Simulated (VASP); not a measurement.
# Si (P6/mmm) in VASP: a series of runs

Si is run at these levels: PBE; tasks: single point.

Everything below comes from runs of VASP 6.6.1. Logs are shortened: lines on timing, memory, paths and dates and some standing lists are left out, and cuts for length are marked.

### 1 The cell of the first run

Symmetry: P6/mmm, No. 191, hexagonal system. Conventional cell: a = 2.527 Å, b = 2.527 Å, c = 2.373 Å, α = 90.00°, β = 90.00°, γ = 120.00°. Si (site symmetry 6/mmm) has 8 Si at 2.37 to 2.53 Å within 3.1 Å.

### 2 Single point, PBE

Contents of INCAR:

```
SYSTEM = Si
PREC = Accurate
ENCUT = 520
EDIFF = 1E-6
ISMEAR = -1
SIGMA = 0.05
LREAL = .False.
LASPH = .True.
NELM = 80
ALGO = Normal
ISIF = 2
LWAVE = .False.
LCHARG = .False.
GGA = PE
NBANDS = 8
```

Contents of KPOINTS:

```
regular mesh
0
Gamma
  14 14 13
  0 0 0
```

Contents of POSCAR:

```
Si
1.0
    2.5270000000      0.0000000000      0.0000000000
   -1.2635000000      2.1884462000      0.0000000000
    0.0000000000      0.0000000000      2.3730000000
Si
1
Direct
    0.0000000000      0.0000000000      0.0000000000
```

Potentials or basis: VASP PAW PBE potentials, release 64 (Si).

Run with:

```console
$ cat potpaw_PBE.64/Si/POTCAR > POTCAR
$ mpirun -np 1 vasp_std > vasp.out
```

OUTCAR:

```text
SYSTEM = Si
   PREC = Accurate
   ENCUT = 520
   EDIFF = 1E-6
   ISMEAR = -1
   LREAL = .False.
   LASPH = .True.
   NELM = 80
   ISIF = 2
   GGA = PE

 ion  position               nearest neighbor table
   1  0.000  0.000  0.000-

  LATTYP: Found a hexagonal cell.
 ALAT       =     2.5270000000
 C/A-ratio  =     0.9390581717

  Lattice vectors:

 A1 = (   2.5270000000,   0.0000000000,   0.0000000000)
 A2 = (  -1.2635000000,   2.1884462000,   0.0000000000)
 A3 = (   0.0000000000,   0.0000000000,   2.3730000000)

Analysis of symmetry for initial positions (statically):
=====================================================================
 Subroutine PRICEL returns:
 Original cell was already a primitive cell.

 Routine SETGRP: Setting up the symmetry group for a
 hexagonal supercell.

 Subroutine GETGRP returns: Found 24 space group operations
 (whereof 24 operations were pure point group operations)
 out of a pool of 24 trial point group operations.

The static configuration has the point symmetry D_6h.

Analysis of symmetry for dynamics (positions and initial velocities):
=====================================================================
 Subroutine PRICEL returns:
 Original cell was already a primitive cell.

 Routine SETGRP: Setting up the symmetry group for a
 hexagonal supercell.

 Subroutine GETGRP returns: Found 24 space group operations
 (whereof 24 operations were pure point group operations)
 out of a pool of 24 trial point group operations.

The dynamic configuration has the point symmetry D_6h.

 Subroutine INISYM returns: Found 24 space group operations
 (whereof 24 operations are pure point group operations),
 and found     1 'primitive' translations

----------------------------------------------------------------------------------------

                                     Primitive cell

  volume of cell :      13.1232

  direct lattice vectors                    reciprocal lattice vectors
     2.527000000  0.000000000  0.000000000     0.395726157  0.228472603  0.000000000
    -1.263500000  2.188446200  0.000000000     0.000000000  0.456945206  0.000000000
     0.000000000  0.000000000  2.373000000     0.000000000  0.000000000  0.421407501

  length of vectors
     2.527000000  2.527000004  2.373000000     0.456945207  0.456945206  0.421407501

  position of ions in fractional coordinates (direct lattice)
     0.000000000  0.000000000  0.000000000

  ion indices of the primitive-cell ions
   primitive index   ion index
                 1           1

----------------------------------------------------------------------------------------

 KPOINTS: regular mesh

Automatic generation of k-mesh.
 Grid dimensions read from file:
 generate k-points for:   14   14   13

 Generating k-lattice:

  Cartesian coordinates                     Fractional coordinates (reciprocal lattice)
     0.028266154  0.016319472  0.000000000     0.071428571  0.000000000  0.000000000
     0.000000000  0.032638943  0.000000000     0.000000000  0.071428571  0.000000000
     0.000000000  0.000000000  0.032415962     0.000000000  0.000000000  0.076923077

  Length of vectors
     0.032638943  0.032638943  0.032415962

  Shift w.r.t. Gamma in fractional coordinates (k-lattice)
     0.000000000  0.000000000  0.000000000

 Subroutine IBZKPT returns following result:
 ===========================================

 Found    168 irreducible k-points:

 Following reciprocal coordinates:
            Coordinates               Weight
  0.000000  0.000000  0.000000      1.000000
  0.071429  0.000000  0.000000      6.000000
  0.142857  0.000000  0.000000      6.000000
  0.214286  0.000000  0.000000      6.000000
  0.285714  0.000000  0.000000      6.000000
  0.357143  0.000000  0.000000      6.000000
[... 16 lines left out ...]
  0.285714  0.285714  0.000000      6.000000
  0.357143  0.285714  0.000000      6.000000
 [... further k-points ...]
   k-points           NKPTS =    168   k-points in BZ     NKDIM =    168   number of bands    NBANDS=      8
   number of dos      NEDOS =    301   number of ions     NIONS =      1
   total plane-waves  NPLWV =   7200
   dimension x,y,z NGX =    20 NGY =   20 NGZ =   18
   dimension x,y,z NGXF=    40 NGYF=   40 NGZF=   36
   ions per type =               1
   NGX,Y,Z   is equivalent  to a cutoff of  13.16, 13.16, 12.61 a.u.
   NGXF,Y,Z  is equivalent  to a cutoff of  26.32, 26.32, 25.22 a.u.
 SYSTEM =  Si
   PREC   = accura    normal or accurate (medium, high low for compatibility)
   ISTART =      0    job   : 0-new  1-cont  2-samecut
   ICHARG =      2    charge: 1-file 2-atom 10-const
   ISPIN  =      1    spin polarized calculation?
   LNONCOLLINEAR =      F non collinear calculations
   LSORBIT =      F    spin-orbit coupling
   LASPH  =      T    aspherical Exc in radial PAW
   ENCUT  =  520.0 eV  38.22 Ry    6.18 a.u.   4.70  4.70  4.41*2*pi/ulx,y,z
   NELM   =     80;   NELMIN=  2; NELMDL= -5     # of ELM steps
   EDIFF  = 0.1E-05   stopping-criterion for ELM
   LREAL  =      F    real-space projection
   EDIFFG = 0.1E-04   stopping-criterion for IOM
   NSW    =      0    number of steps for IOM
   IBRION =     -1    ionic relax: 0-MD 1-quasi-New 2-CG
   NFREE  =      0    steps in history (QN), initial steepest desc. (CG)
   ISIF   =      2    stress and relaxation
   ISYM   =      2    0-nonsym 1-usesym 2-fastsym
   POTIM  = 0.5000    time-step for ionic-motion
   TEBEG  =    0.0;   TEEND  =   0.0 temperature during run
   PSTRESS=    0.0 pullay stress
   NELECT =       4.0000    total number of electrons
   NUPDOWN=      -1.0000    fix difference up-down
   EMIN   =  10.00;   EMAX   =-10.00  energy-range for DOS
   EFERMI =   0.00;   METHOD = LEGACY
   ISMEAR =    -1;   SIGMA  =   0.05  broadening in eV -4-tet -1-fermi 0-gaus
   EFERMI_NEDOS =   21; number of points for ismear=-14 and -15
   IALGO  =     38    algorithm
   IMIX   =      4    mixing-type and parameters
     AMIX     =   0.40;   BMIX     =  1.00
     AMIX_MAG =   1.60;   BMIX_MAG =  1.00
  volume/ion in A,a.u.               =      13.12        88.56
  Fermi-wavevector in a.u.,A,eV,Ry     =   1.101747  2.082000 16.515384  1.213846
  Thomas-Fermi vector in A             =   2.238179
   LORBIT       =      0    0 simple, 1 ext, 2 COOP (PROOUT), +10 PAW based schemes
   GGA     = PE    functional components
   LHFCALC =     F    Hartree Fock is set to
   AEXX    =    0.0000 exact exchange contribution
   IVDW    =     0    specifies the selected vdW correction
   LEPSILON=     F    determine dielectric tensor
   LRPA    =     F    only Hartree local field effects (RPA)
 non-spin polarized calculation
  energy-cutoff  :      520.00
  volume of cell :       13.12
 maximum number of plane-waves:       369
 NGX is ok and might be reduce to    20
   NGX =  9   NGY =  9   NGZ =  9

 number of electron       4.0000000 magnetization

 Free energy of the ion-electron system (eV)
  ---------------------------------------------------
  ext. energy  EPLUGINS =         0.00000000
  ---------------------------------------------------
  free energy    TOTEN  =        -5.00738032 eV

  energy without entropy =       -5.00463155  energy(sigma->0) =       -5.00600593

 E-fermi :  11.2750     XC(G=0): -11.5264

 val. band max:       11.2108213571   @ k =   0.2143   0.1429   0.0000
 cond. band min:      11.2992953671   @ k =   0.2857   0.0000   0.2308
 fundamental gap:      0.0884740100
 Fermi energy:        11.2749577235

 k-point     1 :       0.0000    0.0000    0.0000
  band No.  band energies     occupation
      1      -3.9709      2.00000
      2      18.7979      0.00000
      3      20.1011      0.00000
      4      22.8000      0.00000
      5      22.8000      0.00000
      6      23.9114      0.00000
      7      23.9114      0.00000
      8      29.5266      0.00000

 k-point     2 :       0.0714    0.0000    0.0000
  band No.  band energies     occupation
      1      -3.8164      2.00000
      2      18.3425      0.00000
      3      20.2297      0.00000
      4      21.2682      0.00000
      5      21.5564      0.00000
      6      24.3278      0.00000
      7      25.4196      0.00000
      8      31.1308      0.00000

 k-point     3 :       0.1429    0.0000    0.0000
  band No.  band energies     occupation
      1      -3.3537      2.00000
      2      16.4468      0.00000
      3      19.9082      0.00000
      4      20.1449      0.00000
      5      20.6154      0.00000
      6      24.5288      0.00000
      7      27.6209      0.00000
      8      33.6795      0.00000

 k-point     4 :       0.2143    0.0000    0.0000
  band No.  band energies     occupation
      1      -2.5854      2.00000
      2      13.6560      0.00000
      3      18.9730      0.00000
      4      19.2190      0.00000
      5      21.2571      0.00000
      6      24.9436      0.00000
      7      30.0940      0.00000
      8      34.9526      0.00000

 k-point     5 :       0.2857    0.0000    0.0000
  band No.  band energies     occupation
      1      -1.5154      2.00000
      2      10.8091      1.99982
      3      18.0592      0.00000
      4      18.6569      0.00000
      5      22.1520      0.00000
      6      25.7618      0.00000
      7      32.6723      0.00000
      8      32.7850      0.00000
[... 177 lines left out ...]
 k-point    22 :       0.3571    0.2143    0.0000
  band No.  band energies     occupation
      1       3.4315      2.00000
      2       5.5277      2.00000
      3       9.5835      2.00000
      4      25.5041      0.00000
      5      26.0683      0.00000
      6      28.4705      0.00000
      7      30.2796      0.00000
      8      32.1449      0.00000

 k-point    23 :       0.2857    0.2857    0.0000
  band No.  band energies     occupation
      1       3.2895      2.00000
      2       7.2464      2.00000
      3       7.5956      2.00000
      4      26.0080      0.00000
      5      26.7269      0.00000
      6      29.4233      0.00000
      7      30.4283      0.00000
      8      30.9296      0.00000

 k-point    24 :       0.3571    0.2857    0.0000
  band No.  band energies     occupation
      1       5.0188      2.00000
      2       5.4042      2.00000
      3       7.2964      2.00000
      4      26.8246      0.00000
      5      27.3119      0.00000
      6      28.8449      0.00000
      7      30.3381      0.00000
      8      31.5401      0.00000

 [... further k-points ...]
[... 5 lines left out ...]
  --------------------------------------------------------------------------------------
  -------------------------------------------------------------------------------------
  Total        1.6837279      1.6837279      1.6788175      0.0000000     -0.0000000      0.0000000
  in kB      205.5623838    205.5623846    204.9628832      0.0000000     -0.0000000      0.0000000
  external PRESSURE =     205.3625505 kB  Pullay stress =       0.0000000 kB

 VOLUME and BASIS-vectors are now :
 -----------------------------------------------------------------------------
  energy-cutoff  :      520.00
  volume of cell :       13.12
      direct lattice vectors                 reciprocal lattice vectors
     2.527000000  0.000000000  0.000000000     0.395726157  0.228472603  0.000000000
    -1.263500000  2.188446200  0.000000000     0.000000000  0.456945206  0.000000000
     0.000000000  0.000000000  2.373000000     0.000000000  0.000000000  0.421407501

 POSITION                                       TOTAL-FORCE (eV/Angst)
 -----------------------------------------------------------------------------------
      0.00000      0.00000      0.00000         0.000000      0.000000      0.000000
 -----------------------------------------------------------------------------------
    total drift:                               -0.000000     -0.000000      0.000000

  FREE ENERGIE OF THE ION-ELECTRON SYSTEM (eV)
  ---------------------------------------------------
  free  energy   TOTEN  =        -5.0073803160 eV

  energy  without entropy=       -5.0046315502  energy(sigma->0) =       -5.00600593
```

It took 7.5 s on 1 thread of Intel Xeon 6975P-C, shared host; peak memory 0.12 GiB.

What came out:

```
Free energy            : -5.0074 eV
Pressure               : 20.5 GPa
Band gap on the k mesh : zero (band 2 reaches 18.80 eV, above the bottom of band 3 at 7.30 eV)
```

Levels at points of the mesh, in eV from the Fermi level:
| k point | band 1 | band 2 | band 3 | band 4 | band 5 | band 6 |
| --- | --- | --- | --- | --- | --- | --- |
| (0.00, 0.00, 0.00) | -15.25 | 7.52 | 8.83 | 11.53 | 11.53 | 12.64 |
| (0.50, 0.00, 0.00) | -8.03 | -7.62 | 5.61 | 6.51 | 14.46 | 15.85 |

### 3 Single point, PBE

Contents of INCAR:

```
ALGO = Normal ; EDIFF = 1E-6
ENCUT = 520 ; GGA = PE
ISIF = 2 ; ISMEAR = -1
LASPH = True ; LCHARG = False
LREAL = False ; LWAVE = False
NBANDS = 8 ; NELM = 80
PREC = Accurate ; SIGMA = 0.05
```

Contents of KPOINTS:

```
k-points
0
Gamma
  14 14 13
```

POSCAR is that of step 2.

Potentials or basis: VASP PAW PBE potentials, release 64 (Si).

Run with:

```console
$ cat potpaw_PBE.64/Si/POTCAR > POTCAR
$ mpirun -np 1 vasp_std > vasp.out
```

Run time: 8.5 s. Hardware: 1 thread of Intel Xeon 6975P-C, shared host; peak memory 0.12 GiB.

It converged, with:

| Quantity | Value |
| --- | --- |
| Free energy | -5.0074 eV |
| Pressure | 20.5 GPa |
| Band gap on the k mesh | zero (band 2 reaches 18.80 eV, above the bottom of band 3 at 7.30 eV) |

Levels at points of the mesh, in eV from the Fermi level:
```tsv
k point	band 1	band 2	band 3	band 4	band 5	band 6
(0.00, 0.00, 0.00)	-15.25	7.52	8.83	11.53	11.53	12.64
(0.50, 0.00, 0.00)	-8.03	-7.62	5.61	6.51	14.46	15.85
```
